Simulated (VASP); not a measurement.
## NbAs: free energy less that at the narrowest width against fermi-Dirac width σ, fitted and tested on a withheld row

System: NbAs, 2 Nb and 2 As in the cell. From the study “NbAs: convergence with the smearing”.

Method: convergence of r2SCAN results with the smearing; plane waves and PAW (VASP 6.6.1).

One cell and one 7×7×9 mesh.

Computed values, one withheld:

```tsv
Fermi-Dirac width σ (eV)	free energy less that at the narrowest width (meV/atom)
0.01	0.0
0.05	-0.3
0.1	-2.0
0.2	?
0.5	-167.5
```

Choose a law, fit it, and give the withheld free energy less that at the narrowest width (fermi-Dirac width σ = 0.2 eV).

**Law.** In a metal whose density of states N is smooth at the Fermi level, smearing lowers the free energy by π² N σ²/6; the slope and curvature of N add a term in σ⁴, so the fit is a parabola in s = σ². In symbols, F = c0 + c1 s + c2 s², with free energy less that at the narrowest width in meV/atom.

**Fit.** Least squares on 4 rows gives c0 = 0.087849, c1 = -187.154 and c2 = -1932.79.

```tsv
Fermi-Dirac width σ (eV)	s	computed	fit	computed − fit
0.01	1.000e-4	0.0	0.07	-0.07
0.05	0.0025	-0.3	-0.39	0.09
0.1	0.01	-2.0	-1.98	-0.02
0.5	0.25	-167.5	-167.50	0.00
```

The linear term gives N = 0.11 states per eV and atom, an average over the width; on a finite mesh the narrowest widths see single levels, not a smooth N.

**Prediction.** At fermi-Dirac width σ = 0.2 eV, s = 0.04, so the law predicts -10.49 meV/atom. The computed value is -14.7 meV/atom, 4.21 below the prediction. The row lies between fitted rows, so this is an interpolation.

So the prediction fails: the law follows the fitted rows but not this one.

Wall times in the study that this comes from, which may hold more runs than are used here (VASP, SCF, r2SCAN, NbAs, 4 atoms, k-mesh 7×7×9, cutoff 400 eV): 11 runs, 6.6 to 8 min each, on 4 MPI ranks of Intel Xeon Platinum 8488C (Sapphire Rapids), shared host.

[Lines on the potential files, build, host, timing and source positions are cut from VASP's logs without a mark.]

[Logs are printed without paths, hosts, clocks, repeated set-up lines and the standing remarks that a program may print on its own settings, such as how far it seeks lower states.]

[Hosts, paths, dates, database ids (printed as entryN), source tags and the programs' standing remarks are cut or masked in the printed files.]

[A measured line is paired with the nearest computed mode of its activity, which favours agreement.]

[In band tables of VASP the shares of atoms and orbitals are scaled to a sum of 1 inside the atoms' spheres.]
